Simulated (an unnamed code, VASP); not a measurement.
# CdCo3N in two plane-wave programs

Wanted: the spread between two codes on one cell, functional and k mesh. The cell is taken from a series of runs on this material, whose earlier steps may have relaxed, scaled, displaced or heated it; both programs get it as it stands.

Method: plane waves, with VASP 6.6.1 beside it; PBEsol, in the unnamed code.

**1. Starting point**

Symmetry: Pm-3m, No. 221, cubic system. The conventional cell has a = 3.784 Å, b = 3.784 Å, c = 3.784 Å, α = 90.00°, β = 90.00°, γ = 90.00°. Nearest to Cd lie 12 Co at 2.68 Å. Nearest to Co lie 2 N at 1.89 Å. Nearest to N lie 6 Co at 1.89 Å. Farther neighbours and most contacts between anions are not listed.

**2. The unnamed code: relaxation of cell and atoms, PBEsol, pair 1**

The unnamed code runs on its PAW soft_1 files.

The relaxed volume is the usual yardstick between codes: in a stiff, nearly cubic crystal its relative difference is about their pressure difference at one cell divided by the bulk modulus.

Contents of input.yaml:

```yaml
crystal:
  lattice:
    - [3.7838491912, 0.0, 0.0]
    - [0.0, 3.7838491912, 0.0]
    - [0.0, 0.0, 3.7838491912]
  atoms:
    - { symbol: Cd, position: [0.0, 0.0, 0.0] }
    - { symbol: Co, position: [0.0, 0.5, 0.5], spin: 1.07 }
    - { symbol: Co, position: [0.5, 0.0, 0.5], spin: 1.07 }
    - { symbol: Co, position: [0.5, 0.5, 0.0], spin: 1.07 }
    - { symbol: "N", position: [0.5, 0.5, 0.5] }
kpoints:
  mp_grid: { grid: [12, 12, 12] }
hamiltonian:
  xc: pbesol
  pseudopotentials: { kind: paw, paw: { folder: soft_1 }, xc_functional: pbe }
scf:
  occupations: { method: gaussian, width: 0.15 }
output:
  forces: true
  stress: true
  eigenvalues: true
  populations: true
magnetization:
  spin_polarized: true
relax:
  adjacent_minimum: "off"
  f_tol: 0.001
  max_steps: 60
  cell: { stress_tol: 0.01 }
```

Command:

```bash
$ dft run input.yaml --threads 4 --pin off --max-ram 10240MiB --backend cpu --events-out ev --progress --plain --runs-dir out
```

Numbers of over 12 decimals in the logs are rounded to 6 here.

The program printed:

```text
Engine: dft, aarch64-unknown-linux-gnu
Pseudopotentials: kind: paw
Pseudopotential: Cd, paw, valence charge 20, recommended cutoff 420 eV (normal), soft_1/Cd.paw
Pseudopotential: Co, paw, valence charge 17, recommended cutoff 420 eV (normal), soft_1/Co.paw
Pseudopotential: N, paw, valence charge 5, recommended cutoff 420 eV (normal), soft_1/N.paw
Functional definition: PBEsol
  exchange = pbesol_x
  correlation = pbesol_c
Crystal: 5 atoms, lattice volume = 54.175 Å³
Basis set: ecut = 420 eV, 1021 PW (Γ), exchange–correlation on 54×54×54 points (8 copies of the dense FFT grid, shifted against one another)
Bands: 48, of which v1, the nominal top of the filled ones, is band 38 counted from 1 (37 counted from 0)
Symmetry: 48 space group operations
Space group: Pm-3m (ITA 221), of the structure as read, at distance tolerance 3.8e-5 Å
Magnetic group: BNS 221.92 (UNI 1594), of the structure as read, at distance tolerance 3.8e-5 Å
k-points: 84 of 1728
Non-local potential: Cd, projectors of the file, l = 0: 3, l = 1: 2, l = 2: 2, l = 3: 1
Non-local potential: Co, projectors of the file, l = 0: 3, l = 1: 2, l = 2: 3, l = 3: 1
Non-local potential: N, projectors of the file, l = 0: 2, l = 1: 2, l = 2: 1
PAW form: soft (Blöchl's): semilocal exchange-correlation on the pseudo side does not see the compensation charge
PAW frozen core: Cd, regenerated for the run's functional, and the local potential with it (the file was generated under x = pbe(κ = 0.804, μ = 0.219515), c = pbe(β = 0.066725))
PAW frozen core: Co, regenerated for the run's functional, and the local potential with it (the file was generated under x = pbe(κ = 0.804, μ = 0.219515), c = pbe(β = 0.066725))
PAW frozen core: N, regenerated for the run's functional, and the local potential with it (the file was generated under x = pbe(κ = 0.804, μ = 0.219515), c = pbe(β = 0.066725))
PAW one-centre angular grid: Cd, 590 points (default); XC on 64 Gauss nodes
PAW one-centre angular grid: Co, 590 points (default); XC on 64 Gauss nodes
PAW one-centre angular grid: N, 110 points (default); XC on 64 Gauss nodes
Initial density: superposition of atomic densities (chi_scale 0.1, normalization cell, long waves kept (reshape's long-wave potential 0.02 eV rms))
Starting moments: Σ|m| = 3.21 μB on 3 of 5 sites
Initial wavefunctions: pseudopotential atomic-orbital guess
Functional: x = pbesol(κ = 0.804, μ = 0.123457), c = pbesol(β = 0.046)
iter 1 solved again at ethr=2.67e-3 eV; its pass at ethr=3.10e-3 eV (dr2=2.03e0 eV) is discarded
SCF iter   1: F=—  HF=-23838.449563 eV  |F-HF|=—  |Δ(HF+E_count)|=         —  Δρ=4.94e-2 (↑2.81e-2 ↓4.94e-2)  dr2=2.04e0  dr2_m=1.98e-1  M=3.223 μB ∫|m|=3.427 μB  β_m=0.30  ethr=2.67e-3  ⟨swp⟩=1.1  Hψ=34609  notcnv=0
Mixer restart at iter 1: flushing history
preconditioner: auto → Kerker (q_TF=auto, 2.887 Å⁻¹)  [metal: Δε(μ)=0.005 eV  Ē_g=9.927 eV  σ=0.150 eV  W_gap=0.02  n_scr=26 (ndim 8)  ℏωp=33.5 eV  f_vac=0.000  D(μ)=6.49/eV (n_scr^D=80)]
spin=Collinear: Kerker preconditioning applied to the charge; magnetization (m = ρ↑ − ρ↓) channel mixes plain (no charge-response kernel on spin).
SCF iter   2: F=—  HF=-23838.168003 eV  |F-HF|=—  |Δ(HF+E_count)|=   2.82e-1  Δρ=3.25e-2 (↑3.25e-2 ↓1.96e-2)  dr2=4.86e-1  dr2_m=1.26e-1  M=3.230 μB ∫|m|=3.460 μB  β_m=0.34  ethr=2.67e-3  ⟨swp⟩=2.5  Hψ=11594  notcnv=0
SCF iter   3: F=—  HF=-23839.638906 eV  |F-HF|=—  |Δ(HF+E_count)|=    1.47e0  Δρ=2.84e-2 (↑2.84e-2 ↓1.54e-2)  dr2=4.59e-1  dr2_m=5.78e-2  M=3.214 μB ∫|m|=3.466 μB  β_m=0.38  ethr=6.40e-4  ⟨swp⟩=2.0  Hψ=10469  notcnv=0  defer=460
SCF iter   4: F=—  HF=-23841.241606 eV  |F-HF|=—  |Δ(HF+E_count)|=    1.60e0  Δρ=1.70e-2 (↑1.70e-2 ↓1.14e-2)  dr2=2.59e-1  dr2_m=1.10e-2  M=3.164 μB ∫|m|=3.445 μB  β_m=0.68  ethr=6.04e-4  ⟨swp⟩=2.1  Hψ=11227  notcnv=0  defer=485
SCF iter   5: F=—  HF=-23841.885574 eV  |F-HF|=—  |Δ(HF+E_count)|=         —  Δρ=4.08e-3 (↑3.82e-3 ↓4.08e-3)  dr2=1.00e-2  dr2_m=5.91e-3  M=3.024 μB ∫|m|=3.324 μB  β_m=0.68  ethr=3.40e-4  ⟨swp⟩=2.1  Hψ=13262  notcnv=0  defer=486
Mixer restart at iter 5: flushing history
SCF iter   6: F=—  HF=-23841.886041 eV  |F-HF|=—  |Δ(HF+E_count)|=   4.67e-4  Δρ=2.56e-3 (↑2.56e-3 ↓1.29e-3)  dr2=2.91e-3  dr2_m=8.28e-4  M=3.023 μB ∫|m|=3.322 μB  β_m=0.84  ethr=1.32e-5  ⟨swp⟩=2.0  Hψ=10245  notcnv=0  defer=486
SCF iter   7: F=—  HF=-23841.886314 eV  |F-HF|=—  |Δ(HF+E_count)|=         —  Δρ=1.16e-3 (↑1.14e-3 ↓1.16e-3)  dr2=2.27e-3  dr2_m=2.51e-6  M=3.021 μB ∫|m|=3.320 μB  β_m=0.84  ethr=3.83e-6  ⟨swp⟩=2.0  Hψ=13904  notcnv=0  defer=486
[...]
SCF iter  14: F=-23841.885256 eV  HF=-23841.885256 eV  |F-HF|=1.47e-9  |Δ(HF+E_count)|=   1.05e-8  Δρ=1.90e-6 (↑8.49e-7 ↓1.90e-6)  dr2=2.56e-9  dr2_m=1.96e-10  M=3.017 μB ∫|m|=3.314 μB  ethr=4.83e-11  ⟨swp⟩=7.2  Hψ=30567  notcnv=0
SCF 1 converged in 14 iterations: F = -23841.885256 eV  dr2 = 2.56e-9
  greatest PAW one-centre occupation: 1.002 electrons in one spin orbital (limit 2), on the Co atom at site 3 (counted from 0), in its partial waves of l = 1
[...]
eigensolver tolerance schedule: the retry pair's looser diagonalisation over-reported the residual by 84860.45 of it (diagonalisation noise at an unbounded share of the residual, at the tolerance the schedule requests for it); recorded, not acted on — ethr = c·dr2/N_el stays at c = 1.0e-1
preconditioner: auto → none  [metal: Δε(μ)=0.007 eV  Ē_g=10.061 eV  σ=0.150 eV  W_gap=0.03  n_scr=6 (ndim 8)  ℏωp=33.5 eV  f_vac=0.000  D(μ)=4.55/eV (n_scr^D=56)]
SCF iter   2: F=—  HF=-23841.885256 eV  |F-HF|=—  |Δ(HF+E_count)|=   1.77e-6  Δρ=5.90e-7 (↑3.09e-7 ↓5.90e-7)  dr2=2.79e-10  dr2_m=2.69e-11  M=3.017 μB ∫|m|=3.314 μB  β_m=0.60  ethr=1.00e-12  ⟨swp⟩=3.5  Hψ=21851  notcnv=0
SCF iter   3: F=—  HF=-23841.885256 eV  |F-HF|=—  |Δ(HF+E_count)|=  1.56e-10  Δρ=2.01e-7 (↑2.01e-7 ↓1.72e-7)  dr2=3.66e-11  dr2_m=7.92e-12  M=3.017 μB ∫|m|=3.314 μB  β_m=0.60  ethr=1.00e-12  ⟨swp⟩=2.0  Hψ=10502  notcnv=0
SCF iter   4: F=—  HF=-23841.885256 eV  |F-HF|=—  |Δ(HF+E_count)|=  2.91e-11  Δρ=1.87e-7 (↑1.13e-7 ↓1.87e-7)  dr2=4.04e-12  dr2_m=1.04e-11  M=3.017 μB ∫|m|=3.314 μB  β_m=0.63  ethr=1.00e-12  ⟨swp⟩=1.0  Hψ=8064  notcnv=0
SCF iter   5: F=—  HF=-23841.885256 eV  |F-HF|=—  |Δ(HF+E_count)|=  3.64e-12  Δρ=1.31e-7 (↑1.31e-7 ↓1.24e-7)  dr2=1.54e-12  dr2_m=7.44e-12  M=3.017 μB ∫|m|=3.314 μB  β_m=0.81  ethr=1.00e-12  ⟨swp⟩=1.0  Hψ=8064  notcnv=0
SCF iter   6: F=—  HF=-23841.885256 eV  |F-HF|=—  |Δ(HF+E_count)|=  2.18e-11  Δρ=1.41e-7 (↑8.98e-8 ↓1.41e-7)  dr2=1.70e-11  dr2_m=3.99e-13  M=3.017 μB ∫|m|=3.314 μB  β_m=0.63  ethr=1.00e-12  ⟨swp⟩=1.0  Hψ=8064  notcnv=0
SCF iter   7: F=—  HF=-23841.885256 eV  |F-HF|=—  |Δ(HF+E_count)|=  1.46e-11  Δρ=4.96e-8 (↑4.96e-8 ↓1.28e-8)  dr2=1.16e-12  dr2_m=3.03e-13  M=3.017 μB ∫|m|=3.314 μB  β_m=0.53  ethr=1.00e-12  ⟨swp⟩=1.0  Hψ=8064  notcnv=0
SCF iter   8: F=-23841.885256 eV  HF=-23841.885256 eV  |F-HF|=0.00e0  |Δ(HF+E_count)|=  7.28e-12  Δρ=1.06e-8 (↑8.87e-9 ↓1.06e-8)  dr2=2.20e-13  dr2_m=4.59e-15  M=3.017 μB ∫|m|=3.314 μB  ethr=1.00e-12  ⟨swp⟩=3.3  Hψ=29124  notcnv=0
SCF 2 converged in 8 iterations: F = -23841.885256 eV  dr2 = 2.20e-13
relax step   2: F+E_penalty+E_count = -23841.88525609 eV  Δ(F+E_penalty+E_count) = -1.390e-9 eV  max|allowed force component| = 1.439e-28 eV/Å  Δτ_max = 0.0000 Å  P = -0.010 GPa  Ω = 54.175 Å³  stress off target by 9.73e-3 GPa  SCF on the basis re-selected at this cell (its energy is not comparable with the rows above)  (8 SCF iters)
basis re-selected at this cell: Δ(F+E_penalty+E_count) = -1.390e-9 eV, ΔP = +0.000 GPa vs the last step (what re-selecting the basis moved, of the pressure what is left beyond the Pulay correction that the steps carried, after the strain that the cell walked since its last selection, with what the two solves' SCF thresholds leave and, on support functions, any second-order correction that the steps lacked; it is no m [...]
SCF converged after 8 iterations
Magnetization: 3.0165 μB (39.5083 up, 36.4917 down)
Absolute magnetization: 3.3149 μB (∫|ρ↑−ρ↓|, with the PAW one-centre terms)
Spin contamination: 0.0377 ħ² per cell (⟨S²⟩ above its minimum at these occupations)
Per-site moments (μB) at R_I (Å): [(-0.037401, 1.103679), (0.962929, 0.780419), (0.962929, 0.780419), (0.962929, 0.780419), (0.068839, 0.780419)]
Free energy (F): -23841.885256 eV
Harris-Foulkes:  -23841.885256 eV  (|F-HF|=0.00e0)
Internal energy: -23841.834073 eV  (E = F + TS)
E sigma→0 (E₀):  -23841.859665 eV
Entropy (-TS):   -0.051183 eV (-10.237 meV/atom)
Fermi energy:    18.564371 eV
--- Per-component energies (eV) ---
  E_band       = -999.834643
  E_kinetic    = 1453.764268
  E_local      = -10849.392205  (includes V_loc(G=0)·N_el)
  E_nonlocal   = 1479.478426
  E_hartree    = 4901.005712
  E_xc         = -491.368010
  E_vxc        = -628.641892  (∫ρ·V_xc dr)
  E_paw        = -8779.669163  (= ΣΔE_a)
  E_vpaw       = -2257.055707  (= ΣTr[D̂ρ^β])
  E_aug_tail   = 0.001062  (compensation charges beyond the density's cutoff)
  E_ewald      = -11556.589482
  E_core_change = 0.935318  (= ΣΔE_core)
  E_smearing   = -0.051183  (= −TS)
  E_closure    = -0.000000  (closes the sum)
  Σ components = -23841.885256   (vs F -23841.885256, Δ=0.00e0)
--- Forces (eV/Å), atoms counted from 1 ---
  atom   1  Cd    -0.00000000     0.00000000    -0.00000000
  atom   2  Co     0.00000000    -0.00000000     0.00000000
  atom   3  Co     0.00000000    -0.00000000     0.00000000
  atom   4  Co     0.00000000    -0.00000000     0.00000000
  atom   5  N      0.00000000    -0.00000000    -0.00000000
  max |Σ_I F_I| component: 6.88e-28 eV/Å
--- Stress (GPa, compression-positive) ---
       -0.009728       0.000000       0.000000
       -0.000000      -0.009728       0.000000
        0.000000       0.000000      -0.009728
  P = ⅓ Tr σ = -0.0097 GPa (-0.097 kbar)
--- Band table (eV; the first three rows and the last of 168) ---
  k-point 0 ↑: bands = [... 34 lower, 17.5304, 17.5304, 17.7665, 17.7665, 17.7665, 18.0516, 20.4176, 22.5040, ... 6 higher]
  k-point 1 ↑: bands = [... 34 lower, 17.4861, 17.5236, 17.7666, 17.7703, 17.7703, 18.0234, 20.4621, 22.1497, ... 6 higher]
  k-point 2 ↑: bands = [... 34 lower, 17.3772, 17.5052, 17.7667, 17.7829, 17.7829, 17.9404, 20.5932, 21.5380, ... 6 higher]
  k-point 83 ↓: bands = [... 34 lower, 17.3129, 18.5078, 18.5078, 19.0984, 19.0984, 19.0984, 20.7647, 20.7647, ... 6 higher]
--- Relaxed structure (1 steps of the walk, 1 accepted, 1 SCFs on fresh bases) ---
  F+E_penalty+E_count = -23841.88525609 eV   max|allowed force component| = 1.439e-28 eV/Å   (the final SCF, on the basis selected at the relaxed cell)
  cell:  # Å, volume = 54.1753 Å³
    - [3.7838491912, 0.0, 0.0]
    - [0.0, 3.7838491912, 0.0]
    - [0.0, 0.0, 3.7838491912]
  atoms:
    - { symbol: Cd, position: [0.0, 0.0, 0.0] }
    - { symbol: Co, position: [0.0, 0.500000, 0.500000] }
    - { symbol: Co, position: [0.500000, 0.0, 0.500000] }
    - { symbol: Co, position: [0.500000, 0.500000, 0.0] }
    - { symbol: N, position: [0.500000, 0.500000, 0.500000] }
--- Löwdin populations: 5 sites ---
  site symbol       q [e]    m [muB]
     0     Cd     19.0504    -0.0276
     1     Co     16.6785     1.0143
     2     Co     16.6785     1.0143
     3     Co     16.6785     1.0143
     4      N      5.9038     0.1083
  spilling = 0.013295 (of n_electrons = 76.000000)
```

It took 20 s on 4 threads of Arm Neoverse V2, shared host; peak memory 0.62 GiB.

The column dr2 measures how far the density is from self-consistency, as an energy; F and HF (Harris–Foulkes) agree once it is small.

[end of part 1 of 3]

[Lines on the potential files, build, host, timing and source positions are cut from VASP's logs without a mark.]

[Logs are printed without paths, hosts, clocks, repeated set-up lines and the standing remarks that a program may print on its own settings, such as how far it seeks lower states.]

[Hosts, paths, dates, database ids (printed as entryN), source tags and the programs' standing remarks are cut or masked in the printed files.]

[VASP runs that did not converge can be left out without a line of their own.]
